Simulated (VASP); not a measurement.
# Li (Im-3m) in VASP: notebook, part 2 of 2

VASP 6.6.1. Earlier steps stand in the parts before.

**4. Single point, PBE**

This run uses another cell than the first one, of 21.61 Å³/atom, 1.064 times its volume.

File INCAR:

```
PREC     = Accurate       # precision mode
ENCUT    = 520            # plane-wave cutoff, eV
EDIFF    = 1E-6           # SCF threshold, eV
ISMEAR   = -1             # smearing method
SIGMA    = 0.1            # smearing width, eV
LREAL    = F              # projectors in reciprocal space
LASPH    = T              # aspherical terms in the spheres
NELM     = 60             # most SCF steps
ALGO     = Normal         # electronic algorithm
ISIF     = 2              # what is computed and relaxed
LWAVE    = F              # write WAVECAR
LCHARG   = F              # write CHGCAR
GGA      = PE             # functional
NBANDS   = 8              # bands
```

File KPOINTS:

```
Automatic mesh
0
Gamma
  12 12 12
```

File POSCAR:

```
Li
1.0
   -1.7546500000      1.7546500000      1.7546500000
    1.7546500000     -1.7546500000      1.7546500000
    1.7546500000      1.7546500000     -1.7546500000
Li
1
Direct
    0.0000000000      0.0000000000      0.0000000000
```

Potentials or basis: VASP PAW PBE potentials, release 64 (Li_sv).

Started as:

```
$ cat potpaw_PBE.64/Li_sv/POTCAR > POTCAR
$ mpirun -np 1 vasp_std > vasp.out
```

OUTCAR:

```text
PREC = Accurate
   ENCUT = 520
   EDIFF = 1E-6
   ISMEAR = -1
   LREAL = F
   LASPH = T
   NELM = 60
   ISIF = 2
   GGA = PE

 ion  position               nearest neighbor table
   1  0.000  0.000  0.000-

  LATTYP: Found a body centered cubic cell.
 ALAT       =     3.5093000000

  Lattice vectors:

 A1 = (  -1.7546500000,   1.7546500000,   1.7546500000)
 A2 = (   1.7546500000,  -1.7546500000,   1.7546500000)
 A3 = (   1.7546500000,   1.7546500000,  -1.7546500000)

Analysis of symmetry for initial positions (statically):
=====================================================================
 Subroutine PRICEL returns:
 Original cell was already a primitive cell.

 Routine SETGRP: Setting up the symmetry group for a
 body centered cubic supercell.

 Subroutine GETGRP returns: Found 48 space group operations
 (whereof 48 operations were pure point group operations)
 out of a pool of 48 trial point group operations.

The static configuration has the point symmetry O_h .

Analysis of symmetry for dynamics (positions and initial velocities):
=====================================================================
 Subroutine PRICEL returns:
 Original cell was already a primitive cell.

 Routine SETGRP: Setting up the symmetry group for a
 body centered cubic supercell.

 Subroutine GETGRP returns: Found 48 space group operations
 (whereof 48 operations were pure point group operations)
 out of a pool of 48 trial point group operations.

The dynamic configuration has the point symmetry O_h .

 Subroutine INISYM returns: Found 48 space group operations
 (whereof 48 operations are pure point group operations),
 and found     1 'primitive' translations

----------------------------------------------------------------------------------------

                                     Primitive cell

  volume of cell :      21.6088

  direct lattice vectors                    reciprocal lattice vectors
[... 102 lines left out ...]
   IALGO  =     38    algorithm
   IMIX   =      4    mixing-type and parameters
     AMIX     =   0.40;   BMIX     =  1.00
     AMIX_MAG =   1.60;   BMIX_MAG =  1.00
  volume/ion in A,a.u.               =      21.61       145.82
  Fermi-wavevector in a.u.,A,eV,Ry     =   0.847692  1.601906  9.776898  0.718582
  Thomas-Fermi vector in A             =   1.963238
   LORBIT       =      0    0 simple, 1 ext, 2 COOP (PROOUT), +10 PAW based schemes
   GGA     = PE    functional components
   LHFCALC =     F    Hartree Fock is set to
   AEXX    =    0.0000 exact exchange contribution
   IVDW    =     0    specifies the selected vdW correction
   LEPSILON=     F    determine dielectric tensor
   LRPA    =     F    only Hartree local field effects (RPA)
 non-spin polarized calculation
  energy-cutoff  :      520.00
  volume of cell :       21.61
 maximum number of plane-waves:       603
   NGX = 11   NGY = 11   NGZ = 11

 number of electron       2.9999991 magnetization

 Free energy of the ion-electron system (eV)
  ---------------------------------------------------
  ext. energy  EPLUGINS =         0.00000000
  ---------------------------------------------------
  free energy    TOTEN  =        -1.90750562 eV

  energy without entropy =       -1.88884447  energy(sigma->0) =       -1.89817504

 E-fermi :   0.4398     XC(G=0):  -6.8904

 val. band max:        0.4181696621   @ k =   0.2500   0.2500   0.0000
 cond. band min:       0.4672539985   @ k =  -0.3333   0.4167   0.1667
 fundamental gap:      0.0490843364
 Fermi energy:         0.4398342830

 k-point     1 :       0.0000    0.0000    0.0000
  band No.  band energies     occupation
      1     -46.1888      2.00000
      2      -3.0244      2.00000
      3      14.4012      0.00000
      4      14.4012      0.00000
      5      14.4013      0.00000
      6      19.0439      0.00000
      7      19.0439      0.00000
      8      19.0439      0.00000
[... 243 lines left out ...]
 k-point    24 :       0.4167    0.0833    0.0833
  band No.  band energies     occupation
      1     -46.1735      2.00000
      2       1.0451      0.00469
      3       3.5507      0.00000
      4       8.9734      0.00000
      5       9.7087      0.00000
      6      16.8381      0.00000
      7      18.1483      0.00000
      8      22.5986      0.00000

 [... further k-points ...]
[... 5 lines left out ...]
  --------------------------------------------------------------------------------------
  -------------------------------------------------------------------------------------
  Total       -0.1116661     -0.1116661     -0.1116661     -0.0000000     -0.0000000      0.0000000
  in kB       -8.2794331     -8.2794331     -8.2794331     -0.0000000     -0.0000000      0.0000000
  external PRESSURE =      -8.2794331 kB  Pullay stress =       0.0000000 kB

 VOLUME and BASIS-vectors are now :
 -----------------------------------------------------------------------------
  energy-cutoff  :      520.00
  volume of cell :       21.61
      direct lattice vectors                 reciprocal lattice vectors
    -1.754650000  1.754650000  1.754650000     0.000000000  0.284957114  0.284957114
     1.754650000 -1.754650000  1.754650000     0.284957114  0.000000000  0.284957114
     1.754650000  1.754650000 -1.754650000     0.284957114  0.284957114  0.000000000

 POSITION                                       TOTAL-FORCE (eV/Angst)
 -----------------------------------------------------------------------------------
      0.00000      0.00000      0.00000         0.000000      0.000000     -0.000000
 -----------------------------------------------------------------------------------
    total drift:                               -0.000000     -0.000000      0.000000

  FREE ENERGIE OF THE ION-ELECTRON SYSTEM (eV)
  ---------------------------------------------------
  free  energy   TOTEN  =        -1.9075056183 eV

  energy  without entropy=       -1.8888444696  energy(sigma->0) =       -1.89817504
```

stdout:

```text
POSCAR found type information on POSCAR Li
 POSCAR found :  1 types and       1 ions
 scaLAPACK will be used
 LDA part: xc-table for (Slater+PW92), standard interpolation
 POSCAR, INCAR and KPOINTS ok, starting setup
 FFT: planning ... GRIDC
 FFT: planning ... GRID_SOFT
 FFT: planning ... GRID
 WAVECAR not read
 entering main loop
```

Run time: 22 s. Hardware: 1 thread of AMD EPYC 7R13, shared host; peak memory 0.1 GiB.

Results:

```
Free energy            : -1.9075 eV
Band gap on the k mesh : none (metal or under the smearing width)
```

Caveat: the cutoff is under 1.25 times the usual one of these potentials, so pressure, stress and relaxed cells hold a basis-set (Pulay) error.

**5. Single point, PBE**

This run uses another cell than the first one, of 22.26 Å³/atom, 1.096 times its volume.

File INCAR:

```
ALGO = Normal
EDIFF = 1E-6
ENCUT = 520
GGA = PE
ISIF = 2
ISMEAR = -1
LASPH = T
LCHARG = T
LELF = T
LREAL = F
LVHAR = T
LWAVE = F
NBANDS = 8
NELM = 100
PREC = Accurate
SIGMA = 0.1
```

File KPOINTS:

```
k-points
0
Gamma
  12 12 12
```

File POSCAR:

```
Li
1.0
   -1.7720239022      1.7720239022      1.7720239022
    1.7720239022     -1.7720239022      1.7720239022
    1.7720239022      1.7720239022     -1.7720239022
Li
1
Direct
    0.0000000000      0.0000000000      0.0000000000
```

Started as:

```
$ cat potpaw_PBE.64/Li_sv/POTCAR > POTCAR
$ mpirun -np 1 vasp_std > vasp.out
```

Wall time 23 s (1 thread of AMD EPYC 7R13, shared host); peak memory 0.1 GiB.

The run converged. Its results:

```
Free energy            : -1.9039 eV
Band gap on the k mesh : none (metal or under the smearing width)
```

Levels at points of the mesh, in eV from the Fermi level:
| k point | band 1 | band 2 | band 3 | band 4 |
| --- | --- | --- | --- | --- |
| (0.00, 0.00, 0.00) | -46.68 | -3.42 | 13.67 | 13.67 |
| (0.50, 0.00, 0.00) | -46.67 | 0.28 | 2.97 | 9.72 |
| (0.50, 0.50, 0.50) | -46.66 | 5.21 | 5.21 | 5.21 |

Caveat: the cutoff is under 1.25 times the usual one of these potentials, so pressure, stress and relaxed cells hold a basis-set (Pulay) error.

**6. Single point, PBE**

This run uses another cell than the first one, of 22.91 Å³/atom, 1.128 times its volume.

File INCAR:

```
PREC     = Accurate       # precision mode
ENCUT    = 520            # plane-wave cutoff, eV
EDIFF    = 1E-6           # SCF threshold, eV
ISMEAR   = -1             # smearing method
SIGMA    = 0.1            # smearing width, eV
LREAL    = F              # projectors in reciprocal space
LASPH    = T              # aspherical terms in the spheres
NELM     = 80             # most SCF steps
ALGO     = Normal         # electronic algorithm
ISIF     = 2              # what is computed and relaxed
LWAVE    = F              # write WAVECAR
LCHARG   = F              # write CHGCAR
GGA      = PE             # functional
NBANDS   = 8              # bands
```

File KPOINTS:

```
Automatic mesh
0
Gamma
  12 12 12
```

File POSCAR:

```
Li
1.0
   -1.7890636389      1.7890636389      1.7890636389
    1.7890636389     -1.7890636389      1.7890636389
    1.7890636389      1.7890636389     -1.7890636389
Li
1
Direct
    0.0000000000      0.0000000000      0.0000000000
```

Potentials or basis: VASP PAW PBE potentials, release 64 (Li_sv).

Started as:

```
$ cat potpaw_PBE.64/Li_sv/POTCAR > POTCAR
$ mpirun -np 1 vasp_std > vasp.out
```

OUTCAR:

```text
PREC = Accurate
   ENCUT = 520
   EDIFF = 1E-6
   ISMEAR = -1
   LREAL = F
   LASPH = T
   NELM = 80
   ISIF = 2
   GGA = PE

 ion  position               nearest neighbor table
   1  0.000  0.000  0.000-

  LATTYP: Found a body centered cubic cell.
 ALAT       =     3.5781272778

  Lattice vectors:

 A1 = (  -1.7890636389,   1.7890636389,   1.7890636389)
 A2 = (   1.7890636389,  -1.7890636389,   1.7890636389)
 A3 = (   1.7890636389,   1.7890636389,  -1.7890636389)

Analysis of symmetry for initial positions (statically):
=====================================================================
 Subroutine PRICEL returns:
 Original cell was already a primitive cell.

 Routine SETGRP: Setting up the symmetry group for a
 body centered cubic supercell.

 Subroutine GETGRP returns: Found 48 space group operations
 (whereof 48 operations were pure point group operations)
 out of a pool of 48 trial point group operations.

The static configuration has the point symmetry O_h .

Analysis of symmetry for dynamics (positions and initial velocities):
=====================================================================
 Subroutine PRICEL returns:
[... 153 lines left out ...]
  energy without entropy =       -1.88033540  energy(sigma->0) =       -1.88974024

 E-fermi :   0.2882     XC(G=0):  -6.7536

 val. band max:        0.2647633108   @ k =   0.2500   0.2500   0.0000
 cond. band min:       0.3089226011   @ k =  -0.3333   0.4167   0.1667
 fundamental gap:      0.0441592903
 Fermi energy:         0.2881707495

 k-point     1 :       0.0000    0.0000    0.0000
  band No.  band energies     occupation
      1     -46.4425      2.00000
      2      -3.0959      2.00000
      3      13.6779      0.00000
      4      13.6779      0.00000
      5      13.6780      0.00000
      6      18.2078      0.00000
      7      18.2078      0.00000
      8      18.2078      0.00000
[... 243 lines left out ...]
 k-point    24 :       0.4167    0.0833    0.0833
  band No.  band energies     occupation
      1     -46.4305      2.00000
      2       0.8939      0.00467
      3       3.2377      0.00000
      4       8.5126      0.00000
      5       9.1436      0.00000
      6      16.0704      0.00000
      7      17.2698      0.00000
      8      21.6083      0.00000

 [... further k-points ...]
[... 5 lines left out ...]
  --------------------------------------------------------------------------------------
  -------------------------------------------------------------------------------------
  Total       -0.2014507     -0.2014507     -0.2014507      0.0000000     -0.0000000      0.0000000
  in kB      -14.0910045    -14.0910045    -14.0910045      0.0000000     -0.0000000      0.0000000
  external PRESSURE =     -14.0910045 kB  Pullay stress =       0.0000000 kB

 VOLUME and BASIS-vectors are now :
 -----------------------------------------------------------------------------
  energy-cutoff  :      520.00
  volume of cell :       22.91
      direct lattice vectors                 reciprocal lattice vectors
    -1.789063639  1.789063639  1.789063639     0.000000000  0.279475805  0.279475805
     1.789063639 -1.789063639  1.789063639     0.279475805  0.000000000  0.279475805
     1.789063639  1.789063639 -1.789063639     0.279475805  0.279475805  0.000000000

 POSITION                                       TOTAL-FORCE (eV/Angst)
 -----------------------------------------------------------------------------------
      0.00000      0.00000      0.00000        -0.000000      0.000000      0.000000
 -----------------------------------------------------------------------------------
    total drift:                               -0.000000     -0.000000      0.000000

  FREE ENERGIE OF THE ION-ELECTRON SYSTEM (eV)
  ---------------------------------------------------
  free  energy   TOTEN  =        -1.8991450898 eV

  energy  without entropy=       -1.8803353996  energy(sigma->0) =       -1.88974024
```

stdout:

```text
POSCAR found type information on POSCAR Li
 POSCAR found :  1 types and       1 ions
 scaLAPACK will be used
 LDA part: xc-table for (Slater+PW92), standard interpolation
 POSCAR, INCAR and KPOINTS ok, starting setup
 FFT: planning ... GRIDC
 FFT: planning ... GRID_SOFT
 FFT: planning ... GRID
 WAVECAR not read
 entering main loop
```

Wall time 22 s (1 thread of AMD EPYC 7R13, shared host); peak memory 0.1 GiB.

Results:

| Quantity | Value |
| --- | --- |
| Free energy | -1.8991 eV |
| Band gap on the k mesh | none (metal or under the smearing width) |

Caveat: the cutoff is under 1.25 times the usual one of these potentials, so pressure, stress and relaxed cells hold a basis-set (Pulay) error.

**7. Overview**

```tsv
cell	gap on the mesh (eV)
Im-3m, 20.31 Å³/atom	none
Im-3m, 20.96 Å³/atom	none
Im-3m, 21.61 Å³/atom	none
Im-3m, 22.26 Å³/atom	none
Im-3m, 22.91 Å³/atom	none
```

Alike in all rows: task single point; level PBE; potentials or basis VASP PAW PBE potentials, release 64 (Li_sv); no spin polarisation; k mesh 12 × 12 × 12; cutoff (eV) 520; smearing fermi-dirac 0.1 eV.

Every run on the cell as given and a fine mesh finds a metal.

Caveats: the cutoff is under 1.25 times the usual one of these potentials, so pressure, stress and relaxed cells hold a basis-set (Pulay) error.

Absolute energies hang on the potentials; compare differences alone.
